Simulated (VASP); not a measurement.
# Zn2Re: a set of VASP runs

Several runs on Zn2Re, each with its own level, job or cell. The steps: rough relaxation of the start cell, second relaxation, reference run, self-consistent run (r2SCAN + SOC, through ASE), relaxing cell and atoms (BLYP + D3, through ASE) and bands along the symmetry lines (PBE + SOC), changed input. The cell is invented: other elements were put on sites of a known structure type. It may not be a known or stable phase. Left out of this account: 1 further run (relaxation: it ended without a result to show).

Program: VASP 6.6.1. Level of theory: PBE; plane waves and PAW (Zn, Re), in the first sound run; inputs show where later runs differ. Results are calculated unless marked as measured.

## Step 1: Set-up

Before any relaxation, the start is as follows. It takes space group Fm-3m (No. 225, cubic). Conventional cell: a = 5.536 Å, b = 5.536 Å, c = 5.536 Å, α = 90.00°, β = 90.00°, γ = 90.00°. Nearest to Zn lie 4 Re at 2.40 Å. Nearest to Re lie 8 Zn at 2.40 Å. Farther neighbours are not listed.

## Step 2: Rough relaxation of the start cell

The start is only an estimate, so a cheap relaxation brings it near a minimum before any careful run. PBE, the usual starting point, adds the gradient of the density.

The input, INCAR:

```
SYSTEM = Zn2Re
PREC = Normal
ENCUT = 400
EDIFF = 1E-05
NELM = 60
ISMEAR = -1
SIGMA = 0.05
LREAL = .FALSE.
ALGO = Fast
GGA = PE
NBANDS = 21
LORBIT = 11
LWAVE = .FALSE.
LCHARG = .FALSE.
IBRION = 2
NSW = 40
ISIF = 3
EDIFFG = -0.04
```

The input, POSCAR:

```
Zn2Re
1.0
    0.0000000000      2.7677996300      2.7677996300
    2.7677996300      0.0000000000      2.7677996300
    2.7677996300      2.7677996300      0.0000000000
Zn Re
2 1
Direct
    0.2500000000      0.2500000000      0.2500000000
    0.7500000000      0.7500000000      0.7500000000
    0.0000000000      0.0000000000      0.0000000000
```

The input, KPOINTS:

```
Automatic mesh
0
Gamma
5 5 5
0 0 0
```

PAW data sets: Zn and Re (PBE family, release 64).

Command:

```sh
> mpirun -np 1 vasp_std
```

Output:

```text
[banner, memory and clock lines left out]
running    1 mpi-ranks, on    1 nodes
 distrk:  each k-point on    1 cores,    1 groups
 distr:  one band on    1 cores,    1 groups

 POSCAR found type information on POSCAR ZnRe
 POSCAR found :  2 types and       3 ions
 LDA part: xc-table for (Slater+PW92), standard interpolation
 POSCAR, INCAR and KPOINTS ok, starting setup
 FFT: planning ... GRIDC
 FFT: planning ... GRID_SOFT
 FFT: planning ... GRID
 WAVECAR not read
 entering main loop
       N       E                     dE             d eps       ncg     rms          rms(c)
DAV:   1     0.128010893464E+03    0.12801E+03   -0.13318E+04   630   0.188E+03
DAV:   2    -0.500991364992E+01   -0.13302E+03   -0.12670E+03   670   0.416E+02
DAV:   3    -0.110691885388E+02   -0.60593E+01   -0.59935E+01   592   0.862E+01
DAV:   4    -0.111090467257E+02   -0.39858E-01   -0.39649E-01   559   0.601E+00
DAV:   5    -0.111102617042E+02   -0.12150E-02   -0.12148E-02   602   0.930E-01    0.275E+01
RMM:   6    -0.105590218368E+02    0.55124E+00   -0.19772E+00   556   0.185E+01    0.140E+01
RMM:   7    -0.105192463039E+02    0.39776E-01   -0.47023E-01   569   0.980E+00    0.293E+00
RMM:   8    -0.104624530939E+02    0.56793E-01   -0.11426E-01   539   0.559E+00    0.230E+00
RMM:   9    -0.104624733391E+02   -0.20245E-04   -0.39892E-02   574   0.183E+00    0.412E-01
RMM:  10    -0.104618615633E+02    0.61178E-03   -0.12002E-03   516   0.593E-01    0.124E-01
RMM:  11    -0.104618901931E+02   -0.28630E-04   -0.63906E-04   447   0.243E-01    0.962E-02
RMM:  12    -0.104618957037E+02   -0.55106E-05   -0.86873E-05   328   0.189E-01
   1 F= -.10461896E+02 E0= -.10442454E+02  d E =-.104619E+02
 curvature:   0.00 expect dE= 0.000E+00 dE for cont linesearch  0.000E+00
 trial: gam= 0.00000 g(F)=  0.278E-45 g(S)=  0.615E+01 ort = 0.000E+00 (trialstep = 0.100E+01)
 search vector abs. value=  0.615E+01
 bond charge predicted
       N       E                     dE             d eps       ncg     rms          rms(c)
DAV:   1    -0.783773426851E+02   -0.67915E+02   -0.14144E+03   508   0.942E+02    0.679E+01
RMM:   2    -0.230488599240E+02    0.55328E+02   -0.12351E+02   523   0.162E+02    0.341E+01
RMM:   3    -0.145099608262E+02    0.85389E+01   -0.51268E+01   564   0.830E+01    0.259E+01
RMM:   4    -0.118291770218E+02    0.26808E+01   -0.13924E+00   525   0.231E+01    0.129E+01
RMM:   5    -0.105944710964E+02    0.12347E+01   -0.76082E-01   566   0.719E+00    0.349E+00
RMM:   6    -0.104332950511E+02    0.16118E+00   -0.27981E-01   582   0.390E+00    0.665E-01
RMM:   7    -0.104369116288E+02   -0.36166E-02   -0.36217E-02   584   0.202E+00    0.308E-01
RMM:   8    -0.104363200769E+02    0.59155E-03   -0.12739E-02   592   0.752E-01    0.158E-01
RMM:   9    -0.104364216764E+02   -0.10160E-03   -0.23891E-03   580   0.421E-01    0.344E-02
RMM:  10    -0.104364515914E+02   -0.29915E-04   -0.44828E-04   460   0.155E-01    0.726E-03
RMM:  11    -0.104364618548E+02   -0.10263E-04   -0.13859E-04   349   0.132E-01    0.107E-02
RMM:  12    -0.104364661549E+02   -0.43001E-05   -0.41543E-05   316   0.134E-01
   2 F= -.10436466E+02 E0= -.10412293E+02  d E =0.254295E-01
[...]
3 F= -.11588860E+02 E0= -.11570232E+02  d E =-.112696E+01
[...]
4 F= -.11591771E+02 E0= -.11573158E+02  d E =-.112988E+01
 curvature:  -0.21 expect dE=-0.330E-03 dE for cont linesearch -0.330E-03
 ZBRENT: interpolating
 opt :   0.4160  next Energy=   -11.592321 (dE=-0.113E+01)
 bond charge predicted
       N       E                     dE             d eps       ncg     rms          rms(c)
DAV:   1    -0.116043373787E+02   -0.12567E-01   -0.18317E-01   560   0.120E+01    0.102E+00
RMM:   2    -0.115937538969E+02    0.10583E-01   -0.52956E-02   560   0.297E+00    0.308E-01
RMM:   3    -0.115925852479E+02    0.11686E-02   -0.19226E-03   517   0.933E-01    0.200E-01
RMM:   4    -0.115923534721E+02    0.23178E-03   -0.78777E-04   520   0.301E-01    0.102E-01
RMM:   5    -0.115921941950E+02    0.15928E-03   -0.12027E-04   422   0.188E-01    0.388E-02
RMM:   6    -0.115921873329E+02    0.68621E-05   -0.25214E-05   313   0.181E-01
   5 F= -.11592187E+02 E0= -.11573596E+02  d E =-.113029E+01
 curvature:  -0.36 expect dE=-0.388E-04 dE for cont linesearch -0.388E-04
 trial: gam=-0.00419 g(F)=  0.282E-42 g(S)=  0.109E-03 ort = 0.259E-01 (trialstep = 0.883E+00)
 search vector abs. value=  0.203E-08
 reached required accuracy - stopping structural energy minimisation
```

Wall time 11 s (1 MPI rank of Intel Xeon Platinum 8488C (Sapphire Rapids), shared host); peak memory 0.12 GiB.

Lines that name or quote the potential files are left out of all logs, and their timing lines are given in words.

Parts of OUTCAR (step 2):

```text
ion  position               nearest neighbor table
   1  0.250  0.250  0.250-   3 2.40   3 2.40   3 2.40   3 2.40   2 2.77   2 2.77   2 2.77   2 2.77
                             2 2.77   2 2.77
   2  0.750  0.750  0.750-   3 2.40   3 2.40   3 2.40   3 2.40   1 2.77   1 2.77   1 2.77   1 2.77
                             1 2.77   1 2.77
   3  0.000  0.000  0.000-   1 2.40   2 2.40   2 2.40   2 2.40   2 2.40   1 2.40   1 2.40   1 2.40

  LATTYP: Found a face centered cubic cell.
 ALAT       =     5.5355992600

 Subroutine GETGRP returns: Found 48 space group operations
 (whereof 48 operations were pure point group operations)

The static configuration has the point symmetry O_h .

 Found     10 irreducible k-points:

   k-points           NKPTS =     10   k-points in BZ     NKDIM =     10   number of bands    NBANDS=     21

   dimension x,y,z NGX =    20 NGY =   20 NGZ =   20
   dimension x,y,z NGXF=    40 NGYF=   40 NGZF=   40

   ENCUT  =  400.0 eV  29.40 Ry    5.42 a.u.   6.38  6.38  6.38*2*pi/ulx,y,z

   NELECT =      31.0000    total number of electrons

 k-points in reciprocal lattice and weights: Automatic mesh
   0.00000000  0.00000000  0.00000000       0.008
   0.20000000  0.00000000  0.00000000       0.064
   0.40000000  0.00000000  0.00000000       0.064
   0.20000000  0.20000000  0.00000000       0.048
   0.40000000  0.20000000  0.00000000       0.192
  -0.40000000  0.20000000  0.00000000       0.192
  -0.20000000  0.20000000  0.00000000       0.096
   0.40000000  0.40000000  0.00000000       0.048
  -0.40000000  0.40000000  0.00000000       0.096
  -0.40000000  0.40000000  0.20000000       0.192

 average (electrostatic) potential at core
       1 -36.3828       2 -36.3828       3 -44.0091

 E-fermi :   2.6258

 k-point     1 :       0.0000    0.0000    0.0000
  band No.  band energies     occupation
    ...
     12       0.4768      2.00000
     13       0.4768      2.00000
     14       0.4769      2.00000
     15       2.6724      0.56549
     16       2.6724      0.56549
     17       6.7331      0.00000
     18      10.6360      0.00000
     19      10.6370      0.00000
     20      10.6383      0.00000
     21      11.1966      0.00000

 k-point     2 :       0.2000    0.0000    0.0000
  band No.  band energies     occupation
    ...
     12      -0.2127      2.00000
     13       0.7758      2.00000
     14       0.7758      2.00000
     15       2.5183      1.79154
     16       2.5183      1.79152
     17       6.3329      0.00000
     18       7.9653      0.00000
     19       8.9766      0.00000
     20       8.9767      0.00000
     21      10.4291      0.00000

 k-point     3 :       0.4000    0.0000    0.0000
  band No.  band energies     occupation
    ...
     10      -3.8277      2.00000
     11      -3.5293      2.00000
     12      -1.3196      2.00000
     13       1.0897      2.00000
     14       1.0898      2.00000
     15       2.6909      0.42799
     16       2.6909      0.42795
     17       3.1319      0.00008
     18       7.0533      0.00000
     19       7.0534      0.00000
    ...

  Total        0.0475339      0.0475339      0.0475339     -0.0000000      0.0000000      0.0000000
  in kB        1.4435575      1.4435575      1.4435575     -0.0000000      0.0000000      0.0000000
  external PRESSURE =       1.4435575 kB  Pullay stress =       0.0000000 kB

  energy-cutoff  :      400.00
  volume of cell :       52.76
      direct lattice vectors                 reciprocal lattice vectors
     0.000000000  2.976802569  2.976802569    -0.167965456  0.167965456  0.167965456
     2.976802569 -0.000000000  2.976802569     0.167965456 -0.167965456  0.167965456
     2.976802569  2.976802569 -0.000000000     0.167965456  0.167965456 -0.167965456

 POSITION                                       TOTAL-FORCE (eV/Angst)
 -----------------------------------------------------------------------------------
      1.48840      1.48840      1.48840         0.000000      0.000000      0.000000
      4.46520      4.46520      4.46520        -0.000000     -0.000000     -0.000000
      0.00000      0.00000      0.00000        -0.000000      0.000000     -0.000000
 -----------------------------------------------------------------------------------
    total drift:                               -0.000000     -0.000000      0.000000

  FREE ENERGIE OF THE ION-ELECTRON SYSTEM (eV)
  ---------------------------------------------------
  free  energy   TOTEN  =       -11.5921873329 eV

  energy  without entropy=      -11.5550052982  energy(sigma->0) =      -11.57359632

 reached required accuracy - stopping structural energy minimisation

 total charge
# of ion       s       p       d       tot
------------------------------------------
    1        0.657   0.500   9.717  10.874
    2        0.657   0.500   9.717  10.874
    3        0.566   0.330   4.898   5.794
--------------------------------------------------
tot          1.881   1.329  24.331  27.541

[... 3 further parts left out ...]
```

This run has no spin polarisation. Its electron count is odd, so without a moment it is a metal by construction. The k-mesh is coarse for a metal. This relaxation is a rough one on cheap settings, only to bring the start near its minimum. After so large a change of volume the plane waves of the start cell no longer fit, so the final stress carries a basis-set error. The data set Re keeps the semicore shell frozen, which is cheaper and a little less accurate. The run keeps the 48 symmetry operations of its start, so it cannot find a distortion of lower symmetry.

Step by step:

```
step  energy less that of the first step (eV)  largest force (eV/Å)  pressure (GPa)  volume (Å³)
   1                                   0.0000                0.0000           42.65        42.41
   2                                   0.0254                0.0000          -16.63        69.94
   3                                  -1.1270                0.0000           -1.34        53.51
   4                                  -1.1299                0.0000           -0.54        53.05
   5                                  -1.1303                0.0000            0.14        52.76
```

```
conventional cell, symmetrised  before  after   change
                         a (Å)   5.536  5.954   +7.6 %
                         b (Å)   5.536  5.954   +7.6 %
                         c (Å)   5.536  5.954   +7.6 %
              volume (Å³/atom)   14.14  17.59  +24.4 %
```

The relaxed structure:

```cif
data_structure
_symmetry_space_group_name_H-M 'P 1'
_symmetry_Int_Tables_number 1
_cell_length_a 4.2098
_cell_length_b 4.2098
_cell_length_c 4.2098
_cell_angle_alpha 60.000
_cell_angle_beta 60.000
_cell_angle_gamma 60.000
_cell_volume 52.76
loop_
_atom_site_label
_atom_site_type_symbol
_atom_site_fract_x
_atom_site_fract_y
_atom_site_fract_z
_atom_site_occupancy
Zn1 Zn 0.25000 0.25000 0.25000 1
Zn2 Zn 0.75000 0.75000 0.75000 1
Re3 Re 0.00000 0.00000 0.00000 1
```

This step gave:

```
electrons                       : 31
bands                           : 21
irreducible k-points            : 10
symmetry operations             : 48
free energy (TOTEN)             : -11.59 eV
energy at zero smearing         : -11.57 eV
Fermi energy                    : 2.626 eV
pressure                        : 0.1444 GPa
metallic                        : yes
SCF cycles over all ionic steps : 50
```

It ends with forces that vanish by symmetry and a pressure of 0.14 GPa.

(Continued in part 2 of 4.)

[Lines on the potential files, build, host, timing and source positions are cut from VASP's logs without a mark.]

[Logs are printed without paths, hosts, clocks, repeated set-up lines and the standing remarks that a program may print on its own settings, such as how far it seeks lower states.]

[Hosts, paths, dates, database ids (printed as entryN), source tags and the programs' standing remarks are cut or masked in the printed files.]

[A measured line is paired with the nearest computed mode of its activity, which favours agreement.]

[In band tables of VASP the shares of atoms and orbitals are scaled to a sum of 1 inside the atoms' spheres.]
